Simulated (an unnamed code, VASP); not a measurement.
# TiSeS: VASP beside the unnamed code

Wanted: the spread between two codes on one cell, functional and k mesh. Of the first pair: The structure shown is the start of the unnamed-code relaxation below; VASP solves that cell, so the two are compared at the walk's first step.

Method: plane waves, with VASP 6.6.1 beside it; PBE, in the unnamed code.

### 1. Set-up

The cell holds 3 atoms: 1 Se, 1 Ti and 1 S. Its edges and angles: a = 3.470 Å, b = 6.011 Å, c = 30.041 Å, α = 90.0°, β = 90.0°, γ = 30.0°. As first built, before any earlier steps moved the atoms or strained the cell (in the runner's words): the S of the upper face replaced by Se in a single layer of TiS2. Vacuum lies along c. The height across the vacuum is the one that the program set for its solve, not the one typed.

### 2. The unnamed code: relaxation, PBE

The unnamed code runs on its default PAW (the set named soft_2) files.

The two programs are compared at the cell with which this relaxation starts, whose forces are those of its first step.

The input, input.yaml:

```yaml
crystal:
  lattice:
    - [3.47031445, 0.0, 0.0]
    - [5.20547166, 3.00538046, 0.0]
    - [0.0, 0.0, 19.01053585]
  atoms:
    - { symbol: Se, position: [0.0, 0.33333333, 0.58206975] }
    - { symbol: Ti, position: [0.0, 0.0, 0.5] }
    - { symbol: S, position: [0.0, 0.33333333, 0.41793025] }
  periodic: [true, true, false]
kpoints:
  mp_grid: { grid: [15, 15, 1] }
scf:
  occupations: { method: fermi_dirac, width: 0.05 }
hamiltonian:
  xc: pbe
  pseudopotentials: { kind: paw }
output:
  forces: true
  stress: true
relax:
  f_tol: 0.02
  max_steps: 50
  cell: {}
```

Command:

```sh
$ dft run input.yaml --threads 4 --pin off --max-ram 8192MiB --backend cpu --events-out ev --progress --plain --runs-dir out
```

Numbers of over 12 decimals in the logs are rounded to 6 here.

What it wrote:

```text
Warning: crystal.periodic: the lattice vector that does not repeat stood 0.000° off the slab's normal, 19.011 Å along it as the deck builds it. The run solves the slab on a vector along the normal, 30.041 Å long, with every atom where it was (on the deck's vector they left 15.89 Å outside them, and the widest stretch free of ions among them is 1.56 Å). A fractional position that the run reports is one of the run's ce [...]
[...]
iter 1 solved again at ethr=5.50e-5 eV; its pass at ethr=3.10e-3 eV (dr2=1.87e-2 eV) is discarded
SCF iter   1: F=—  HF=-8874.078380 eV  |F-HF|=—  |Δ(HF+E_count)|=         —  Δρ=1.54e-3  dr2=1.95e-2  ethr=5.50e-5  ⟨swp⟩=2.5  Hψ=4005  notcnv=0
preconditioner: auto → Resta (q_TF=auto, 1.892 Å⁻¹)  ε∞=2.5  [insulator: Δε(μ)=0.618 eV  Ē_g=6.842 eV  σ=0.050 eV  W_gap=1.00  n_scr=18 (ndim 8)  ℏωp=8.5 eV  f_vac=0.771  D(μ)=0.01/eV (n_scr^D=0)  ε∞_Penn≈2.5  vacuum switching on, ρ_ref=3.4e-3 e/Å³]
SCF iter   2: F=—  HF=-8874.081500 eV  |F-HF|=—  |Δ(HF+E_count)|=   3.12e-3  Δρ=2.61e-3  dr2=4.65e-2  ethr=5.50e-5  ⟨swp⟩=3.3  Hψ=1072  notcnv=0  defer=1  recentre
SCF iter   3: F=—  HF=-8874.076339 eV  |F-HF|=—  |Δ(HF+E_count)|=   5.16e-3  Δρ=4.80e-4  dr2=1.04e-3  ethr=5.50e-5  ⟨swp⟩=3.0  Hψ=947  notcnv=0
SCF iter   4: F=—  HF=-8874.076291 eV  |F-HF|=—  |Δ(HF+E_count)|=   4.85e-5  Δρ=3.18e-4  dr2=1.80e-3  ethr=3.06e-6  ⟨swp⟩=3.1  Hψ=994  notcnv=0  defer=1
SCF iter   5: F=—  HF=-8874.076155 eV  |F-HF|=—  |Δ(HF+E_count)|=   1.35e-4  Δρ=6.10e-5  dr2=1.55e-5  ethr=3.06e-6  ⟨swp⟩=2.9  Hψ=808  notcnv=0
SCF iter   6: F=—  HF=-8874.076201 eV  |F-HF|=—  |Δ(HF+E_count)|=   4.58e-5  Δρ=2.33e-5  dr2=5.37e-6  ethr=4.56e-8  ⟨swp⟩=3.9  Hψ=1139  notcnv=0
SCF iter   7: F=—  HF=-8874.076201 eV  |F-HF|=—  |Δ(HF+E_count)|=   6.17e-7  Δρ=6.85e-6  dr2=3.05e-7  ethr=1.58e-8  ⟨swp⟩=2.7  Hψ=859  notcnv=0
SCF iter   8: F=-8874.076201 eV  HF=-8874.076201 eV  |F-HF|=3.58e-8  |Δ(HF+E_count)|=   7.11e-8  Δρ=1.69e-6  dr2=1.40e-8  ethr=8.82e-10  ⟨swp⟩=6.2  Hψ=2309  notcnv=0
SCF 3 converged in 8 iterations: F = -8874.076201 eV  dr2 = 1.40e-8
relax step   3: F+E_penalty+E_count = -8874.07620073 eV  Δ(F+E_penalty+E_count) = +6.852e-4 eV  max|allowed force component| = 2.372e-1 eV/Å  Δτ_max = 0.0327 Å  P = +0.089 N/m  Ω = 305.519 Å³  energy of the carried Pulay correction = +9.990e-5 eV  fix = [c, alpha, beta]  (8 SCF iters, dr2 threshold 3.00e-7 eV, rejected (line search))
[...]
relax step   4: F+E_penalty+E_count = -8874.07977721 eV  Δ(F+E_penalty+E_count) = -2.891e-3 eV  max|allowed force component| = 1.782e-2 eV/Å  Δτ_max = 0.0141 Å  P = -0.032 N/m  Ω = 304.417 Å³  energy of the carried Pulay correction = +1.142e-4 eV  fix = [c, alpha, beta]  reactions: c -0.000 N/m  (11 SCF iters, accepted)
[...]
relax step   5: F+E_penalty+E_count = -8874.07965497 eV  Δ(F+E_penalty+E_count) = +1.222e-4 eV  max|allowed force component| = 1.782e-2 eV/Å  Δτ_max = 0.0000 Å  P = -0.031 N/m  Ω = 304.417 Å³  fix = [c, alpha, beta]  reactions: c -0.000 N/m  stress off target by 3.11e-2 N/m on what of the cell is left free  SCF on the basis re-selected at this cell (its energy is not comparable with the rows above)  (7 SCF iters)
basis re-selected at this cell: Δ(F+E_penalty+E_count) = +1.222e-4 eV, ΔP = +0.001 N/m vs the last step (what re-selecting the basis moved, of the pressure what is left beyond the Pulay correction that the steps carried, after the strain that the cell walked since its last selection, with what the two solves' SCF thresholds leave and, on support functions, any second-order correction that the steps lacked; it is no measure of the basis error at this ecutwfc). The dense FFT grid was sized anew with the basis: this SCF ran on 24×40×216 points, the steps before it on 24×45×216, so part of this shift can come from that change (see relax.cell in the input reference). [rest of the remark cut]
SCF converged after 7 iterations
Free energy (F): -8874.079655 eV
Harris-Foulkes:  -8874.079655 eV  (|F-HF|=5.09e-11)
Internal energy: -8874.079377 eV  (E = F + TS)
E sigma→0 (E₀):  -8874.079516 eV
Entropy (-TS):   -0.000278 eV (-0.093 meV/atom)
Fermi energy:    -6.002865 eV
--- Per-component energies (eV) ---
  E_band       = -1061.232556
  E_kinetic    = 497.153444
  E_local      = -65754.391145  (includes V_loc(G=0)·N_el)
  E_nonlocal   = -560.302444
  E_hartree    = 32509.983206
  E_xc         = -299.233835
  E_vxc        = -308.077354  (∫ρ·V_xc dr)
  E_paw        = -3558.398134  (= ΣΔE_a)
  E_vpaw       = 44.419140  (= ΣTr[D̂ρ^β])
  E_aug_tail   = -0.000479  (compensation charges beyond the density's cutoff)
  E_ewald      = 28291.110011
  E_smearing   = -0.000278  (= −TS)
  E_closure    = -0.000000  (closes the sum)
  Σ components = -8874.079655   (vs F -8874.079655, Δ=0.00e0)
--- Forces (eV/Å), atoms counted from 1 ---
  atom   1  Se     0.00000000     0.00000000    -0.01455029
  atom   2  Ti     0.00000000     0.00000000     0.01781526
  atom   3  S      0.00000000     0.00000000    -0.00326476
  max |Σ_I F_I| component: 2.12e-7 eV/Å
--- 2D stress c σ (N/m, compression-positive) ---
       -0.031060      -0.000000      -0.000000
       -0.000000      -0.031060      -0.000000
       -0.000000      -0.000000      -0.000000
  P = ½ c Tr σ = -0.0311 N/m
--- Relaxed structure (4 steps of the walk, 3 accepted, 1 SCFs on fresh bases) ---
  F+E_penalty+E_count = -8874.07965497 eV   max|allowed force component| = 1.782e-2 eV/Å   (the final SCF, on the basis selected at the relaxed cell)
  cell:  # Å, volume = 304.4167 Å³
    - [3.420688, 8.53640932661605e-9, 0]
    - [5.131032, 2.962403, 0]
    - [0, 0, 30.040760]
  atoms:
    - { symbol: Se, position: [0, 0.333333, 0.369906] }
    - { symbol: Ti, position: [-2.5510167707060816e-18, 7.401486844322395e-17, 0.313181] }
    - { symbol: S, position: [0, 0.333333, 0.266151] }
```

Run time: 21 s. Hardware: 4 threads of Intel Xeon Platinum 8375C at 2.90GHz (Ice Lake), shared host; peak memory 0.78 GiB.

### 3. VASP: single point, PBE, start cell, pair 1

The same cell, functional, mesh and smearing now go to VASP, with its own data sets.

Lines of VASP's logs that name or quote its potential files are left out.

The input, INCAR:

```
SYSTEM = TiSeS
PREC = Accurate
ENCUT = 400
EDIFF = 1E-06
NELM = 120
ISMEAR = -1
SIGMA = 0.05
LREAL = .FALSE.
ALGO = Normal
GGA = PE
NBANDS = 18
LASPH = .TRUE.
LORBIT = 11
LWAVE = .FALSE.
LCHARG = .FALSE.
ISIF = 2
LDIPOL = .TRUE.
IDIPOL = 3
DIPOL = 0.5 0.5 0.316
LVHAR = .TRUE.
GGA_COMPAT = .FALSE.
EFERMI = MIDGAP
NELMDL = -8
KPAR = 2
```

The input, POSCAR:

```
TiSeS
1.0
    3.4703140000      0.0000000000      0.0000000000
    5.2054720000      3.0053800000      0.0000000000
    0.0000000000      0.0000000000     30.0407600000
Se Ti S
1 1 1
Direct
    0.0000000703      0.3333332224      0.3683481377
    0.0000000000      0.0000000000      0.3164123677
    0.0000000703      0.3333332224      0.2644765978
```

The input, KPOINTS:

```
Automatic mesh
0
Gamma
15 15 1
0 0 0
```

Potentials, in the order of the species: Se, Ti_sv and S (PBE family, release 64).

Command:

```sh
$ mpirun -np 2 vasp_std
```

What it wrote:

```text
[banner, memory and clock lines left out]
running    2 mpi-ranks, on    1 nodes
 distrk:  each k-point on    1 cores,    2 groups
 distr:  one band on    1 cores,    1 groups

 POSCAR found type information on POSCAR SeTiS
 POSCAR found :  3 types and       3 ions
 LDA part: xc-table for (Slater+PW92), standard interpolation
 POSCAR, INCAR and KPOINTS ok, starting setup
 FFT: planning ... GRIDC
 FFT: planning ... GRID_SOFT
 FFT: planning ... GRID
 WAVECAR not read
 entering main loop
       N       E                     dE             d eps       ncg     rms          rms(c)
DAV:   1     0.156637960767E+03    0.15664E+03   -0.95019E+03  1188   0.821E+02
DAV:   2     0.171842939631E+01   -0.15492E+03   -0.15176E+03  1336   0.227E+02
DAV:   3    -0.211824333459E+02   -0.22901E+02   -0.22832E+02  1730   0.806E+01
DAV:   4    -0.220980722234E+02   -0.91564E+00   -0.91327E+00  1354   0.153E+01
DAV:   5    -0.221673798951E+02   -0.69308E-01   -0.69271E-01  1502   0.334E+00
DAV:   6    -0.221679686577E+02   -0.58876E-03   -0.58872E-03  1302   0.392E-01
DAV:   7    -0.221679910781E+02   -0.22420E-04   -0.22420E-04  1504   0.624E-02
DAV:   8    -0.221679912407E+02   -0.16261E-06   -0.16259E-06  1270   0.635E-03    0.129E+01
DAV:   9    -0.208352977885E+02    0.13327E+01   -0.38733E+01  1266   0.455E+01    0.158E+01
DAV:  10    -0.193827352766E+02    0.14526E+01   -0.45511E+01  1338   0.421E+01    0.672E+00
DAV:  11    -0.185516145471E+02    0.83112E+00   -0.33014E+00  1152   0.149E+01    0.179E+00
DAV:  12    -0.185999168705E+02   -0.48302E-01   -0.43801E-01  1484   0.413E+00    0.199E+00
DAV:  13    -0.185625386722E+02    0.37378E-01   -0.31814E-01  1158   0.408E+00    0.412E-01
DAV:  14    -0.185624173752E+02    0.12130E-03   -0.47452E-02  1130   0.135E+00    0.265E-01
[...]
DAV:  22    -0.185611500527E+02   -0.46610E-04   -0.72021E-06   976   0.160E-02    0.529E-03
DAV:  23    -0.185611852595E+02   -0.35207E-04   -0.32300E-06  1058   0.101E-02    0.188E-03
DAV:  24    -0.185611996351E+02   -0.14376E-04   -0.37968E-07   870   0.374E-03    0.140E-03
DAV:  25    -0.185612110516E+02   -0.11416E-04   -0.30642E-07   872   0.267E-03    0.168E-03
DAV:  26    -0.185612159674E+02   -0.49158E-05   -0.28255E-07   854   0.320E-03    0.591E-04
DAV:  27    -0.185612186549E+02   -0.26875E-05   -0.13055E-07   698   0.225E-03    0.607E-04
DAV:  28    -0.185612209160E+02   -0.22612E-05   -0.82418E-08   698   0.167E-03    0.271E-04
DAV:  29    -0.185612214672E+02   -0.55117E-06   -0.10983E-08   600   0.496E-04
   1 F= -.18561221E+02 E0= -.18561110E+02  d E =-.223678E-03
```

From OUTCAR (step 3):

```text
ion  position               nearest neighbor table
   1  0.000  0.333  0.368-   2 2.54   2 2.54   2 2.54
   2  0.000  0.000  0.316-   3 2.54   3 2.54   1 2.54   1 2.54   3 2.54   1 2.54
   3  0.000  0.333  0.264-   2 2.54   2 2.54   2 2.54

  LATTYP: Found a hexagonal cell.
 ALAT       =     3.4703134280
 C/A-ratio  =     8.6564976401

 Subroutine GETGRP returns: Found  6 space group operations
 (whereof  6 operations were pure point group operations)

The static configuration has the point symmetry C_3v.

 Found     27 irreducible k-points:

   k-points           NKPTS =     27   k-points in BZ     NKDIM =     27   number of bands    NBANDS=     18

   dimension x,y,z NGX =    24 NGY =   40 NGZ =  196
   dimension x,y,z NGXF=    48 NGYF=   80 NGZF=  392

   ENCUT  =  400.0 eV  29.40 Ry    5.42 a.u.   5.66  9.80 48.99*2*pi/ulx,y,z

   NELECT =      24.0000    total number of electrons

 k-points in reciprocal lattice and weights: Automatic mesh
   0.00000000  0.00000000  0.00000000       0.004
   0.06666667 -0.00000000  0.00000000       0.027
   0.13333333 -0.00000000  0.00000000       0.027
   0.20000000  0.00000000  0.00000000       0.027
   0.26666667 -0.00000000  0.00000000       0.027
   0.33333333  0.00000000  0.00000000       0.009
   0.40000000  0.00000000  0.00000000       0.027
   0.46666667  0.00000000  0.00000000       0.027
   0.00000000  0.06666667  0.00000000       0.027
[...]
0.33333333  0.26666667  0.00000000       0.053
   0.00000000  0.33333333  0.00000000       0.027

 dipolmoment           0.000000      0.000000     -0.036491 electrons x Angstroem

 average (electrostatic) potential at core
       1 -61.5787       2 -85.3568       3 -94.6400

 E-fermi :  -4.0370

 k-point     1 :       0.0000    0.0000    0.0000
  band No.  band energies     occupation
    ...
      8      -5.4575      2.00000
      9      -5.4575      2.00000
     10      -4.7646      2.00000
     11      -4.5588      1.99994
     12      -4.5588      1.99994
     13      -2.7451      0.00000
     14      -1.4901      0.00000
     15      -1.4901      0.00000
     16      -0.9630      0.00000
     17      -0.9630      0.00000
    ...

 k-point     2 :       0.0667   -0.0000    0.0000
  band No.  band energies     occupation
    ...
      8      -5.8957      2.00000
      9      -5.3867      2.00000
     10      -5.1925      2.00000
     11      -4.8172      2.00000
     12      -4.4022      1.99866
     13      -2.8942      0.00000
     14      -1.6458      0.00000
     15      -1.4598      0.00000
     16      -1.3105      0.00000
     17      -0.9800      0.00000
    ...

 k-point     3 :       0.1333   -0.0000    0.0000
  band No.  band energies     occupation
    ...
      8      -6.8157      2.00000
      9      -5.9224      2.00000
     10      -5.4577      2.00000
     11      -5.3058      2.00000
     12      -4.3830      1.99803
     13      -3.3151      0.00000
     14      -1.7640      0.00000
     15      -1.6578      0.00000
     16      -1.5373      0.00000
     17      -0.6798      0.00000
    ...

  Total       -1.0013095     -1.0013095     -0.3330262     -0.0000003      0.0000000      0.0000000
  in kB       -5.1203524     -5.1203521     -1.7029815     -0.0000017      0.0000000      0.0000000
  external PRESSURE =      -3.9812286 kB  Pullay stress =       0.0000000 kB

  energy-cutoff  :      400.00
  volume of cell :      313.31
      direct lattice vectors                 reciprocal lattice vectors
     3.470314000  0.000000000  0.000000000     0.288158363 -0.499105034  0.000000000
     5.205472000  3.005380000  0.000000000     0.000000000  0.332736626  0.000000000
     0.000000000  0.000000000 30.040760000     0.000000000  0.000000000  0.033288106

 POSITION                                       TOTAL-FORCE (eV/Angst)
 -----------------------------------------------------------------------------------
      1.73516      1.00179     11.06546         0.000000      0.000000      0.826464
      0.00000      0.00000      9.50527        -0.000000      0.000000     -1.810882
      1.73516      1.00179      7.94508        -0.000000     -0.000000      0.984418
 -----------------------------------------------------------------------------------
    total drift:                                0.000295      0.000290      0.000435

  FREE ENERGIE OF THE ION-ELECTRON SYSTEM (eV)
  ---------------------------------------------------
  free  energy   TOTEN  =       -18.5612214672 eV

  energy  without entropy=      -18.5609977893  energy(sigma->0) =      -18.56110963

 vacuum level on the upper side and lower side of the slab         1.810         2.443

 total charge
# of ion       s       p       d       tot
------------------------------------------
    1        1.472   2.377   0.036   3.885
    2        2.173   6.148   1.818  10.138
    3        1.359   2.314   0.000   3.673
--------------------------------------------------
tot          5.003  10.838   1.854  17.695

[... 3 further parts left out ...]
```

### 4. Differences

Known differences besides the potentials themselves: the unnamed code cuts the interaction across the vacuum, VASP repeats the sheet with a dipole correction (LDIPOL); the data sets hold 34 valence electrons in the unnamed code (on its default PAW (the set named soft_2) files) and 24 in VASP; the unnamed code takes its cutoff from its data sets, VASP runs at 400 eV. Total energies have different zeros and are not compared.

Forces (eV/Å; atoms numbered as in POSCAR):

| atom | unnamed code x, y, z | VASP x, y, z |
| --- | --- | --- |
| Se1 | 0.000, 0.000, 0.803 | 0.000, 0.000, 0.826 |
| Ti2 | 0.000, 0.000, -1.798 | 0.000, 0.000, -1.811 |
| S3 | 0.000, 0.000, 0.995 | 0.000, 0.000, 0.984 |

The forces differ by 9.7 meV/Å r.m.s., which is 1.3 % of the r.m.s. force of 0.740 eV/Å (both taken over all components). Where the cell holds vacuum, a pressure given here is an average over it and none of the material.

### 5. The unnamed code: relaxation, PBE

This run makes the geometry at which the two programs are then compared.

The structure compared here is the end of the unnamed-code relaxation.

This is the run of step 2 again, met here at its other cell.

### 6. VASP: single point, PBE, relaxed cell, pair 2

The same cell, functional, mesh and smearing now go to VASP, with its own data sets.

INCAR is that of step 3.

The input, POSCAR:

```
TiSeS
1.0
    3.4206877955      0.0000000085      0.0000000000
    5.1310316858      2.9624025421      0.0000000000
    0.0000000000      0.0000000000     30.0407596983
Se Ti S
1 1 1
Direct
    0.0000000000      0.3333333333      0.3699058009
    0.0000000000      0.0000000000      0.3131807234
    0.0000000000      0.3333333333      0.2661505809
```

KPOINTS is that of step 3.

Command:

```sh
$ mpirun -np 2 vasp_std
```

What it wrote:

```text
[... set-up lines as in an earlier step ...]
 entering main loop
       N       E                     dE             d eps       ncg     rms          rms(c)
DAV:   1     0.157821509051E+03    0.15782E+03   -0.96512E+03  1196   0.825E+02
DAV:   2     0.181399209935E+01   -0.15601E+03   -0.15198E+03  1330   0.228E+02
DAV:   3    -0.210145023309E+02   -0.22828E+02   -0.22749E+02  1698   0.811E+01
DAV:   4    -0.220037123708E+02   -0.98921E+00   -0.98623E+00  1322   0.160E+01
[...]
DAV:  26    -0.187126950954E+02   -0.44769E-05   -0.13858E-07   798   0.215E-03    0.267E-04
DAV:  27    -0.187126977314E+02   -0.26361E-05   -0.82609E-08   756   0.966E-04    0.649E-04
DAV:  28    -0.187126985400E+02   -0.80859E-06   -0.12519E-08   598   0.551E-04
   1 F= -.18712699E+02 E0= -.18712557E+02  d E =-.283390E-03
```

Hardware: 2 MPI ranks of Intel Xeon Platinum 8375C at 2.90GHz (Ice Lake), shared host.

From OUTCAR (step 6):

```text
  Total       -0.0692203     -0.0692203     -0.0500290      0.0000000     -0.0000000     -0.0000000
  in kB       -0.3643136     -0.3643136     -0.2633080      0.0000000     -0.0000000     -0.0000000
  external PRESSURE =      -0.3306450 kB  Pullay stress =       0.0000000 kB

 POSITION                                       TOTAL-FORCE (eV/Angst)
 -----------------------------------------------------------------------------------
      1.71034      0.98747     11.11225         0.000000      0.000000      0.005031
      0.00000      0.00000      9.40819        -0.000000     -0.000000      0.017304
      1.71034      0.98747      7.99537        -0.000000      0.000000     -0.022335
 -----------------------------------------------------------------------------------
    total drift:                                0.000002      0.000003     -0.000102

  FREE ENERGIE OF THE ION-ELECTRON SYSTEM (eV)
  ---------------------------------------------------
  free  energy   TOTEN  =       -18.7126985400 eV

  energy  without entropy=      -18.7124151496  energy(sigma->0) =      -18.71255684

[... 1 part as in an earlier step ...]

[... 2 further parts left out ...]
[key lines of the parts left out:]
E-fermi :  -3.8312
```

### 7. Differences

What differs besides the data sets and the points named for the pairs above, as far as they apply: the data sets hold 34 valence electrons in the unnamed code (on its default PAW (the set named soft_2) files) and 24 in VASP. Total energies have different zeros and are not compared.

Compared:

| quantity | unnamed code | VASP | difference |
| --- | --- | --- | --- |
| gap on the k mesh (eV) | 0.570 | 0.569 | +0.002 |

The largest component of a force difference here is 20 meV/Å. A gap on the mesh is an upper bound, since the band edges may lie between its points. Where the cell holds vacuum, a pressure given here is an average over it and none of the material.

### 8. Summary of results

| Item | Value |
| --- | --- |
| r.m.s. force difference (single point, PBE, start cell, pair 1) | 1.3 % of the r.m.s. force |
| difference in gap on the k mesh (single point, PBE, relaxed cell, pair 2) | 0.0016 eV |
| r.m.s. force difference (single point, PBE, relaxed cell, pair 2) | 9.1 meV/Å |

**Reading.** The r.m.s. force difference is 9.1 meV/Å (single point, PBE, relaxed cell, pair 2), within the 12 meV/Å picked in this series as the mark of a large difference. The data sets hold unlike numbers of valence electrons (34 in the unnamed code and 24 in VASP), so part of the differences may come from the potentials. How closely two codes agree says nothing of how well the functional describes the real material.

[Lines on the potential files, build, host, timing and source positions are cut from VASP's logs without a mark.]

[Logs are printed without paths, hosts, clocks, repeated set-up lines and the standing remarks that a program may print on its own settings, such as how far it seeks lower states.]

[Hosts, paths, dates, database ids (printed as entryN), source tags and the programs' standing remarks are cut or masked in the printed files.]

[VASP runs that did not converge can be left out without a line of their own.]
